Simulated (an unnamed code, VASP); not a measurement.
# CeN in two plane-wave programs

Aim: how closely do two programs agree when they are given the same cell, functional and k mesh?

Method: plane waves, with VASP 6.6.1 beside it; single point at PBEsol, in the unnamed code.

The database entry behind the starting cell differs from later determinations by our own check (0.1 to 0.3 % short, probably kX units), so it need not match the best structure at ambient conditions.

In doubt: a part-filled 4f shell, where there is one, can sit in one of many states, so energies may not be the lowest and differences between runs may mislead; derivatives with an open 4f shell can jump between states, which bears on forces and vibrations.

**1. Starting point**

It takes space group Fm-3m (No. 225, cubic). The conventional cell has a = 5.011 Å, b = 5.011 Å, c = 5.011 Å, α = 90.00°, β = 90.00°, γ = 90.00°. Nearest to Ce lie 6 N at 2.51 Å. Nearest to N lie 6 Ce at 2.51 Å. Farther neighbours and most contacts between anions are not listed.

As a file:

```cif
data_structure
_symmetry_space_group_name_H-M 'P 1'
_symmetry_Int_Tables_number 1
_cell_length_a 3.5433
_cell_length_b 3.5433
_cell_length_c 3.5433
_cell_angle_alpha 60.000
_cell_angle_beta 60.000
_cell_angle_gamma 60.000
_cell_volume 31.46
loop_
_atom_site_label
_atom_site_type_symbol
_atom_site_fract_x
_atom_site_fract_y
_atom_site_fract_z
_atom_site_occupancy
Ce1 Ce 0.00000 0.00000 0.00000 1
N2 N 0.50000 0.50000 0.50000 1
```

**2. VASP: single point, PBEsol**

With cell and atoms fixed, the geometry can't cause a difference; cores, projectors, grids and the points listed under the comparison can.

Lines of VASP's logs that name or quote its potential files are left out.

Contents of INCAR:

```
SYSTEM = CeN
PREC = Accurate
ENCUT = 520
EDIFF = 1E-05
NELM = 150
ISMEAR = 0
SIGMA = 0.05
LREAL = .FALSE.
ALGO = Normal
GGA = PS
NBANDS = 15
ISPIN = 2
MAGMOM = 0 0
LASPH = .TRUE.
LMAXMIX = 6
AMIX = 0.2
BMIX = 1E-04
AMIX_MAG = 0.8
BMIX_MAG = 1E-04
LORBIT = 11
LWAVE = .FALSE.
LCHARG = .FALSE.
KPAR = 4
```

Contents of POSCAR:

```
CeN
1.0
    0.0000000000      2.5055000000      2.5055000000
    2.5055000000      0.0000000000      2.5055000000
    2.5055000000      2.5055000000      0.0000000000
Ce N
1 1
Direct
    0.0000000000      0.0000000000      0.0000000000
    0.5000000000      0.5000000000      0.5000000000
```

Contents of KPOINTS:

```
Automatic mesh
0
Gamma
8 8 8
0 0 0
```

PAW data sets: Ce and N (PBE family, release 64).

Launch:

```sh
mpirun -np 4 vasp_std
```

Numbers of over 12 decimals in the logs are rounded to 6 here.

Output:

```text
[banner, memory and clock lines left out]
running    4 mpi-ranks, on    1 nodes
 distrk:  each k-point on    1 cores,    4 groups
 distr:  one band on    1 cores,    1 groups

 POSCAR found type information on POSCAR CeN
 POSCAR found :  2 types and       2 ions
|                                                                             |
|               ----> ADVICE to this user running VASP <----                  |
|                                                                             |
|     You enforced a specific xc type in the INCAR file but a different       |
|     [... a line on the potential file left out ...]
|     I HOPE YOU KNOW WHAT YOU ARE DOING!                                     |
|                                                                             |

 LDA part: xc-table for (Slater+PW92), standard interpolation
 POSCAR, INCAR and KPOINTS ok, starting setup
 FFT: planning ... GRIDC
 FFT: planning ... GRID_SOFT
 FFT: planning ... GRID
 WAVECAR not read
 entering main loop
       N       E                     dE             d eps       ncg     rms          rms(c)
DAV:   1     0.129932707461E+03    0.12993E+03   -0.71903E+03  1772   0.144E+03
DAV:   2    -0.472449790936E+01   -0.13466E+03   -0.11745E+03  2249   0.225E+02
DAV:   3    -0.209694725425E+02   -0.16245E+02   -0.14754E+02  2400   0.988E+01
DAV:   4    -0.215916405591E+02   -0.62217E+00   -0.58108E+00  2588   0.171E+01
DAV:   5    -0.216249569014E+02   -0.33316E-01   -0.33308E-01  2513   0.350E+00    0.194E+01
DAV:   6    -0.183083157314E+02    0.33166E+01   -0.16406E+01  2615   0.249E+01    0.906E+00
DAV:   7    -0.183413146476E+02   -0.32999E-01   -0.76123E-01  2556   0.593E+00    0.655E+00
DAV:   8    -0.184691031452E+02   -0.12779E+00   -0.14367E+00  2718   0.954E+00    0.448E+00
DAV:   9    -0.183165835394E+02    0.15252E+00   -0.82767E-01  2614   0.643E+00    0.365E-01
DAV:  10    -0.183191569385E+02   -0.25734E-02   -0.39405E-02  3106   0.144E+00    0.401E-01
DAV:  11    -0.183199558082E+02   -0.79887E-03   -0.18188E-03  2301   0.300E-01    0.448E-01
DAV:  12    -0.183176893825E+02    0.22664E-02   -0.15103E-02  2738   0.929E-01    0.505E-02
DAV:  13    -0.183176915697E+02   -0.21873E-05   -0.23334E-04  1915   0.138E-01    0.343E-02
DAV:  14    -0.183176896136E+02    0.19561E-05   -0.28472E-05  2141   0.383E-02
   1 F= -.18317690E+02 E0= -.18314623E+02  d E =-.613308E-02  mag=    -0.0041
```

Parts of OUTCAR (step 2):

```text
ion  position               nearest neighbor table
   1  0.000  0.000  0.000-
   2  0.500  0.500  0.500-

  LATTYP: Found a face centered cubic cell.
 ALAT       =     5.0110000000

 Subroutine GETGRP returns: Found 48 space group operations
 (whereof 48 operations were pure point group operations)

The static configuration has the point symmetry O_h .

 Found     29 irreducible k-points:

   k-points           NKPTS =     29   k-points in BZ     NKDIM =     29   number of bands    NBANDS=     15

   dimension x,y,z NGX =    28 NGY =   28 NGZ =   28
   dimension x,y,z NGXF=    56 NGYF=   56 NGZF=   56

   ENCUT  =  520.0 eV  38.22 Ry    6.18 a.u.   6.59  6.59  6.59*2*pi/ulx,y,z

   NELECT =      17.0000    total number of electrons

 k-points in reciprocal lattice and weights: Automatic mesh
   0.00000000  0.00000000  0.00000000       0.002
   0.12500000  0.00000000  0.00000000       0.016
   0.25000000  0.00000000  0.00000000       0.016
   0.37500000  0.00000000  0.00000000       0.016
   0.50000000  0.00000000  0.00000000       0.008
   0.12500000  0.12500000  0.00000000       0.012
   0.25000000  0.12500000  0.00000000       0.047
   0.37500000  0.12500000  0.00000000       0.047
   0.50000000  0.12500000  0.00000000       0.047
[...]
-0.37500000  0.50000000  0.12500000       0.023
  -0.25000000  0.50000000  0.25000000       0.012

 average (electrostatic) potential at core
       1 -74.9708       2 -59.1856

 E-fermi :   8.7451

 spin component 1
 k-point     1 :       0.0000    0.0000    0.0000
  band No.  band energies     occupation
    ...
      4      -7.3395      1.00000
      5      -4.4917      1.00000
      6       6.6973      1.00000
      7       6.6973      1.00000
      8       6.6973      1.00000
      9       8.8141      0.02559
     10       9.6563      0.00000
     11       9.6563      0.00000
     12       9.6563      0.00000
     13      10.5756      0.00000
    ...

 k-point     2 :       0.1250    0.0000    0.0000
  band No.  band energies     occupation
    ...
      5      -3.9254      1.00000
      6       6.2625      1.00000
      7       6.4391      1.00000
      8       6.4391      1.00000
      9       8.7350      0.61227
     10       9.4887      0.00000
     11       9.4887      0.00000
     12       9.6589      0.00000
     13       9.9932      0.00000
     14      10.1823      0.00000
    ...

 k-point     3 :       0.2500    0.0000    0.0000
  band No.  band energies     occupation
    ...
      4      -7.4228      1.00000
      5      -3.0197      1.00000
      6       5.3127      1.00000
      7       5.8630      1.00000
      8       5.8630      1.00000
      9       8.7487      0.46026
     10       9.2985      0.00000
     11       9.2985      0.00000
     12       9.6650      0.00000
     13       9.7037      0.00000
    ...

 k-point     4 :       0.3750    0.0000    0.0000
  band No.  band energies     occupation
    ...
      4      -7.4798      1.00000
      5      -2.3683      1.00000
      6       4.4732      1.00000
      7       5.3537      1.00000
      8       5.3537      1.00000
      9       8.9664      0.00000
     10       9.1948      0.00000
     11       9.1948      0.00000
     12       9.5647      0.00000
     13       9.5647      0.00000
    ...

 k-point     5 :       0.5000    0.0000    0.0000
  band No.  band energies     occupation
    ...
      4      -7.5030      1.00000
      5      -2.1361      1.00000
      6       4.1474      1.00000
      7       5.1598      1.00000
      8       5.1598      1.00000
      9       9.0933      0.00000
     10       9.1627      0.00000
     11       9.1627      0.00000
     12       9.5162      0.00000
     13       9.5162      0.00000
    ...

 k-point     6 :       0.1250    0.1250    0.0000
  band No.  band energies     occupation
    ...
      5      -3.8354      1.00000
      6       5.7593      1.00000
      7       6.6983      1.00000
      8       6.6983      1.00000
      9       8.6540      0.99502
     10       9.4863      0.00000
     11       9.4863      0.00000
     12       9.5722      0.00000
     13       9.9911      0.00000
     14      10.2181      0.00000
    ...

  Total       -0.4513890     -0.4513890     -0.4513890     -0.0000000      0.0000000     -0.0000000
  in kB      -22.9904941    -22.9904941    -22.9904941     -0.0000000      0.0000000     -0.0000000
  external PRESSURE =     -22.9904941 kB  Pullay stress =       0.0000000 kB

  energy-cutoff  :      520.00
  volume of cell :       31.46
      direct lattice vectors                 reciprocal lattice vectors
     0.000000000  2.505500000  2.505500000    -0.199560966  0.199560966  0.199560966
     2.505500000  0.000000000  2.505500000     0.199560966 -0.199560966  0.199560966
     2.505500000  2.505500000  0.000000000     0.199560966  0.199560966 -0.199560966

 POSITION                                       TOTAL-FORCE (eV/Angst)
 -----------------------------------------------------------------------------------
      0.00000      0.00000      0.00000        -0.000000     -0.000000     -0.000000
      2.50550      2.50550      2.50550         0.000000      0.000000      0.000000
 -----------------------------------------------------------------------------------
    total drift:                                0.000000      0.000000      0.000000

  FREE ENERGIE OF THE ION-ELECTRON SYSTEM (eV)
  ---------------------------------------------------
  free  energy   TOTEN  =       -18.3176896136 eV

  energy  without entropy=      -18.3115565363  energy(sigma->0) =      -18.31462307

 total charge
# of ion       s       p       d       f       tot
--------------------------------------------------
    1        2.023   5.743   1.022   0.927   9.716
    2        1.263   2.355   0.000   0.000   3.618
--------------------------------------------------
tot          3.286   8.098   1.022   0.927  13.333

 magnetization (x)
# of ion       s       p       d       f       tot
--------------------------------------------------
    1        0.000   0.000  -0.001  -0.004  -0.005
    2        0.000   0.000   0.000   0.000   0.000
--------------------------------------------------
tot          0.000   0.000  -0.001  -0.004  -0.005

[... 6 further parts left out ...]
```

This run allows spin, but its moments start at zero, where symmetry between the spins tends to hold them, although Ce can carry a moment. Its electron count is odd, so without a moment it is a metal by construction. The k-mesh is coarse for a metal. Without U or exact exchange, f electrons of an open shell come out too delocalised.

**3. The unnamed code: single point, PBEsol**

The unnamed code runs on its default PAW (the set named soft_2) files.

The same cell, functional, mesh and smearing now go to the unnamed code, which takes its cutoff from its data sets.

Contents of input.yaml:

```yaml
crystal:
  lattice:
    - [0.0, 2.5055, 2.5055]
    - [2.5055, 0.0, 2.5055]
    - [2.5055, 2.5055, 0.0]
  atoms:
    - { symbol: Ce, position: [0.0, 0.0, 0.0] }
    - { symbol: "N", position: [0.5, 0.5, 0.5] }
hamiltonian:
  xc: pbesol
  pseudopotentials: { kind: paw }
magnetization:
  spin_polarized: true
kpoints:
  mp_grid: { grid: [8, 8, 8] }
scf:
  occupations: { method: gaussian, width: 0.05 }
  n_extra_bands: 6
output:
  forces: true
  stress: true
  eigenvalues: true
```

Launch:

```sh
dft run input.yaml --threads 2 --pin off --max-ram 4608MiB --backend cpu --events-out ev --progress --plain --runs-dir out
```

Output:

```text
scf.n_extra_bands = 6 over 9 filled bands (N_el = 17.0): the run solves 15 bands
Engine: dft, aarch64-unknown-linux-gnu
Pseudopotentials: kind: paw
Pseudopotential: Ce, paw, valence charge 12, recommended cutoff 420 eV (normal), Ce.paw
Pseudopotential: N, paw, valence charge 5, recommended cutoff 420 eV (normal), N.paw
Functional definition: PBEsol
  exchange = pbesol_x
  correlation = pbesol_c
Crystal: 2 atoms, lattice volume = 31.457 Å³
Basis set: ecut = 420 eV, 609 PW (Γ), exchange–correlation on 48×48×48 points (8 copies of the dense FFT grid, shifted against one another)
Bands: 15, of which v1, the nominal top of the filled ones, is band 9 counted from 1 (8 counted from 0)
Symmetry: 48 space group operations
Space group: Fm-3m (ITA 225), of the structure as read, at distance tolerance 3.2e-5 Å
k-points: 29 of 512
Non-local potential: Ce, projectors of the file, l = 0: 3, l = 1: 2, l = 2: 2, l = 3: 3
Non-local potential: N, projectors of the file, l = 0: 2, l = 1: 2, l = 2: 1
PAW form: soft (Blöchl's): semilocal exchange-correlation on the pseudo side does not see the compensation charge
PAW frozen core: Ce, regenerated for the run's functional, and the local potential with it (the file was generated under x = pbe(κ = 0.804, μ = 0.219515), c = pbe(β = 0.066725))
PAW frozen core: N, regenerated for the run's functional, and the local potential with it (the file was generated under x = pbe(κ = 0.804, μ = 0.219515), c = pbe(β = 0.066725))
PAW one-centre angular grid: Ce, 590 points (default); XC on 64 Gauss nodes
PAW one-centre angular grid: N, 110 points (default); XC on 64 Gauss nodes
Initial density: superposition of atomic densities (chi_scale 0.1, normalization cell, long waves kept (reshape's long-wave potential 0.00 eV rms))
Starting moments: Σ|m| = 2 μB in the open shells of 1 of 2 sites, parallel; the input types none
Initial wavefunctions: pseudopotential atomic-orbital guess
Functional: x = pbesol(κ = 0.804, μ = 0.123457), c = pbesol(β = 0.046)
SCF iter   1: F=—  HF=-6867.280222 eV  |F-HF|=—  |Δ(HF+E_count)|=         —  Δρ=1.10e-1 (↑1.10e-1 ↓1.05e-1)  dr2=7.28e0  dr2_m=5.25e-1  M=0.458 μB ∫|m|=0.552 μB  β_m=0.30  ethr=3.10e-3  ⟨swp⟩=5.5  Hψ=4260  notcnv=0
preconditioner: auto → none  [metal: Δε(μ)=0.017 eV  Ē_g=11.014 eV  σ=0.050 eV  W_gap=0.19  n_scr=8 (ndim 8)  ℏωp=25.6 eV  f_vac=0.003  D(μ)=2.33/eV (n_scr^D=26)  sad-step TF]
SCF iter   2: F=—  HF=-6866.790506 eV  |F-HF|=—  |Δ(HF+E_count)|=   4.90e-1  Δρ=7.74e-2 (↑7.74e-2 ↓7.25e-2)  dr2=2.84e0  dr2_m=2.79e-1  M=0.419 μB ∫|m|=0.502 μB  β_m=0.57  ethr=3.10e-3  ⟨swp⟩=4.1  Hψ=2569  notcnv=0  defer=76
SCF iter   3: F=—  HF=-6866.305319 eV  |F-HF|=—  |Δ(HF+E_count)|=   4.85e-1  Δρ=3.22e-2 (↑3.22e-2 ↓2.66e-2)  dr2=9.56e-1  dr2_m=4.01e-2  M=0.407 μB ∫|m|=0.499 μB  β_m=0.46  ethr=3.10e-3  ⟨swp⟩=5.7  Hψ=3426  notcnv=0  defer=78
SCF iter   4: F=—  HF=-6866.112306 eV  |F-HF|=—  |Δ(HF+E_count)|=   1.93e-1  Δρ=1.44e-2 (↑1.44e-2 ↓1.12e-2)  dr2=1.19e-1  dr2_m=9.91e-3  M=0.334 μB ∫|m|=0.429 μB  β_m=0.73  ethr=3.10e-3  ⟨swp⟩=2.7  Hψ=1690  notcnv=0  defer=77
SCF iter   5: F=—  HF=-6866.363238 eV  |F-HF|=—  |Δ(HF+E_count)|=   2.51e-1  Δρ=2.68e-2 (↑2.68e-2 ↓9.96e-3)  dr2=4.25e-1  dr2_m=2.28e-2  M=0.329 μB ∫|m|=0.377 μB  β_m=0.54  ethr=6.99e-4  ⟨swp⟩=4.6  Hψ=2614  notcnv=0  defer=76  recentre
SCF iter   6: F=—  HF=-6866.388903 eV  |F-HF|=—  |Δ(HF+E_count)|=   2.57e-2  Δρ=4.14e-3 (↑2.96e-3 ↓4.14e-3)  dr2=9.34e-3  dr2_m=6.03e-4  M=0.322 μB ∫|m|=0.389 μB  β_m=0.68  ethr=6.99e-4  ⟨swp⟩=4.7  Hψ=2679  notcnv=0  defer=75
SCF iter   7: F=—  HF=-6866.413361 eV  |F-HF|=—  |Δ(HF+E_count)|=   2.45e-2  Δρ=1.95e-3 (↑1.95e-3 ↓9.42e-4)  dr2=1.83e-3  dr2_m=1.33e-4  M=0.332 μB ∫|m|=0.386 μB  β_m=0.74  ethr=5.50e-5  ⟨swp⟩=3.5  Hψ=1896  notcnv=0  defer=76
SCF iter   8: F=—  HF=-6866.418944 eV  |F-HF|=—  |Δ(HF+E_count)|=   5.58e-3  Δρ=1.12e-3 (↑1.12e-3 ↓3.38e-4)  dr2=2.03e-4  dr2_m=1.33e-4  M=0.343 μB ∫|m|=0.393 μB  β_m=0.87  ethr=1.07e-5  ⟨swp⟩=2.8  Hψ=1751  notcnv=0  defer=76
SCF iter   9: F=—  HF=-6866.419293 eV  |F-HF|=—  |Δ(HF+E_count)|=   3.49e-4  Δρ=7.18e-4 (↑7.18e-4 ↓1.56e-4)  dr2=1.19e-4  dr2_m=4.57e-5  M=0.350 μB ∫|m|=0.400 μB  β_m=0.94  ethr=1.19e-6  ⟨swp⟩=2.8  Hψ=1538  notcnv=0  defer=76
SCF iter  10: F=—  HF=-6866.419537 eV  |F-HF|=—  |Δ(HF+E_count)|=   2.45e-4  Δρ=1.32e-4 (↑8.85e-5 ↓1.32e-4)  dr2=7.22e-6  dr2_m=1.26e-6  M=0.361 μB ∫|m|=0.412 μB  β_m=0.97  ethr=7.01e-7  ⟨swp⟩=2.5  Hψ=1695  notcnv=0  defer=76
SCF iter  11: F=—  HF=-6866.420511 eV  |F-HF|=—  |Δ(HF+E_count)|=   9.74e-4  Δρ=4.08e-5 (↑3.35e-5 ↓4.08e-5)  dr2=8.29e-7  dr2_m=1.46e-7  M=0.361 μB ∫|m|=0.414 μB  β_m=0.94  ethr=4.25e-8  ⟨swp⟩=2.1  Hψ=1379  notcnv=0  defer=76
SCF iter  12: F=—  HF=-6866.420511 eV  |F-HF|=—  |Δ(HF+E_count)|=   2.30e-7  Δρ=6.47e-6 (↑3.29e-6 ↓6.47e-6)  dr2=1.81e-8  dr2_m=2.05e-9  M=0.362 μB ∫|m|=0.414 μB  β_m=0.97  ethr=4.88e-9  ⟨swp⟩=2.5  Hψ=1295  notcnv=0  defer=76
iter 13 did not close the SCF: its close was put off for a magnetic moment that had not settled (scf_convergence_deferred on its scf_iter line)
SCF iter  13: F=-6866.420511 eV  HF=-6866.420512 eV  |F-HF|=5.50e-9  |Δ(HF+E_count)|=   4.30e-9  Δρ=4.90e-6 (↑4.90e-6 ↓9.12e-7)  dr2=6.55e-9  dr2_m=1.88e-9  M=0.362 μB ∫|m|=0.414 μB  β_m=0.95  ethr=1.07e-10  ⟨swp⟩=8.8  Hψ=4765  notcnv=0
SCF iter  14: F=-6866.420512 eV  HF=-6866.420512 eV  |F-HF|=2.78e-10  |Δ(HF+E_count)|=  1.82e-11  Δρ=5.25e-7 (↑5.25e-7 ↓4.54e-7)  dr2=2.97e-10  dr2_m=1.12e-11  M=0.362 μB ∫|m|=0.414 μB  ethr=3.85e-11  ⟨swp⟩=1.3  Hψ=2546  notcnv=0
SCF 1 converged in 14 iterations: F = -6866.420512 eV  dr2 = 2.97e-10
  greatest PAW one-centre occupation: 0.985 electrons in one spin orbital (limit 2), on the Ce atom at site 0 (counted from 0), in its partial waves of l = 0
SCF converged after 14 iterations
Magnetization: 0.3616 μB (8.6808 up, 8.3192 down)
Absolute magnetization: 0.4143 μB (∫|ρ↑−ρ↓|, with the PAW one-centre terms)
Spin contamination: 0.0012 ħ² per cell (⟨S²⟩ above its minimum at these occupations)
Per-site moments (μB) at R_I (Å): [(0.275691, 1.03351875), (-0.024244, 1.03351875)]
Free energy (F): -6866.420512 eV
Harris-Foulkes:  -6866.420512 eV  (|F-HF|=2.78e-10)
Internal energy: -6866.418070 eV  (E = F + TS)
E sigma→0 (E₀):  -6866.419291 eV
Entropy (-TS):   -0.002441 eV (-1.221 meV/atom)
Fermi energy:    15.301336 eV
--- Per-component energies (eV) ---
  E_band       = 48.913470
  E_kinetic    = 511.011974
  E_local      = -407.595111  (includes V_loc(G=0)·N_el)
  E_nonlocal   = -8.087881
  E_hartree    = 131.971651
  E_xc         = -286.889176
  E_vxc        = -330.345755  (∫ρ·V_xc dr)
  E_paw        = -5505.900844  (= ΣΔE_a)
  E_vpaw       = 19.986890  (= ΣTr[D̂ρ^β])
  E_aug_tail   = 0.000090  (compensation charges beyond the density's cutoff)
  E_ewald      = -1301.183168
  E_core_change = 0.254394  (= ΣΔE_core)
  E_smearing   = -0.002441  (= −TS)
  E_closure    = -0.000000  (closes the sum)
  Σ components = -6866.420512   (vs F -6866.420512, Δ=0.00e0)
--- Forces (eV/Å), atoms counted from 1 ---
  atom   1  Ce    -0.00000000     0.00000000    -0.00000000
  atom   2  N      0.00000000     0.00000000     0.00000000
  max |Σ_I F_I| component: 6.05e-30 eV/Å
--- Stress (GPa, compression-positive) ---
       -1.686568       0.000000      -0.000000
       -0.000000      -1.686568      -0.000000
       -0.000000      -0.000000      -1.686568
  P = ⅓ Tr σ = -1.6866 GPa (-16.866 kbar)
--- Band table (eV; the first three rows and the last of 58) ---
  k-point 0 ↑: bands = [... 5 lower, 13.2445, 13.2445, 13.2445, 15.2507, 16.1735, 16.1735, 16.1735, 17.0555, ... 2 higher]
  k-point 1 ↑: bands = [... 5 lower, 12.8045, 12.9881, 12.9881, 15.1758, 16.0029, 16.0029, 16.1761, 16.4818, ... 2 higher]
  k-point 2 ↑: bands = [... 5 lower, 11.8428, 12.4138, 12.4138, 15.1990, 15.8123, 15.8123, 16.1822, 16.1838, ... 2 higher]
  k-point 28 ↓: bands = [... 5 lower, 11.9548, 13.8565, 13.8565, 15.6251, 15.6251, 16.0158, 16.0158, 16.2037, ... 2 higher]
```

Run time: 4.5 s. Hardware: 2 threads of Arm Neoverse N1, shared host; peak memory 0.33 GiB.

The run ends at a pressure of -1.69 GPa.

**4. Comparison**

Known differences besides the potentials themselves: the cutoff is 420 eV in the unnamed code and 520 eV in VASP; the unnamed code makes its cores anew for this functional, VASP keeps those of its PBE data sets; site moments are counted in spheres of each program's own size. Total energies have different zeros and are not compared.

Compared:

| quantity | unnamed code | VASP | difference |
| --- | --- | --- | --- |
| pressure (GPa) | -1.69 | -2.30 | +0.61 |
| pressure without the unnamed code's Pulay correction (GPa) | -1.97 | -2.30 | +0.33 |
| total moment (μB) | -0.36 | 0.00 | -0.36 |
| moment on Ce1 (μB) | -0.28 | -0.01 | -0.27 |

Without spin-orbit coupling the overall direction of the spins is arbitrary; the signs of the unnamed code's moments are turned here to match VASP's. By their total or site moments the two runs ended in different magnetic states; the other differences may follow from that, so they don't measure the programs' precision. The unnamed code's pressure holds a Pulay correction of 0.28 GPa; VASP's holds none.

**5. Further runs**

Further runs change the set-up of one program: the unnamed code's method, potentials or start, or VASP's data sets, cutoff or form of LDA. The table gives the unnamed code less VASP for each quantity, since a change that brings one quantity closer may part another.

| run | pressure (GPa) | total moment (μB) | pressure without the unnamed code's Pulay correction (GPa) |
| --- | --- | --- | --- |
| as above | 0.61 | -0.36 | 0.33 |
| a start from the moments at which VASP ended, with the unnamed code's search for lower states switched off | 0.61 | -0.36 | 0.33 |
| cores kept as stored | 0.52 | -0.35 | 0.24 |

Wall times of the further runs, in the table's order: the unnamed code 2.9 s and the unnamed code 4.3 s, on 2 threads of Arm Neoverse N1, shared host.

**6. Outcome**

| Property | Result |
| --- | --- |
| difference in total moment (single point, PBEsol) | -0.36 μB |

The difference in total moment is -0.36 μB (single point, PBEsol). The runs of the single point, PBEsol pair ended with unlike moments, so it says little about numerical agreement. Single point, PBEsol, cores kept as stored: the difference in pressure without the unnamed code's Pulay correction goes from 0.33 to 0.24 GPa. How closely two codes agree says nothing of how well the functional describes the real material.

[Lines on the potential files, build, host, timing and source positions are cut from VASP's logs without a mark.]

[Logs are printed without paths, hosts, clocks, repeated set-up lines and the standing remarks that a program may print on its own settings, such as how far it seeks lower states.]

[Hosts, paths, dates, database ids (printed as entryN), source tags and the programs' standing remarks are cut or masked in the printed files.]
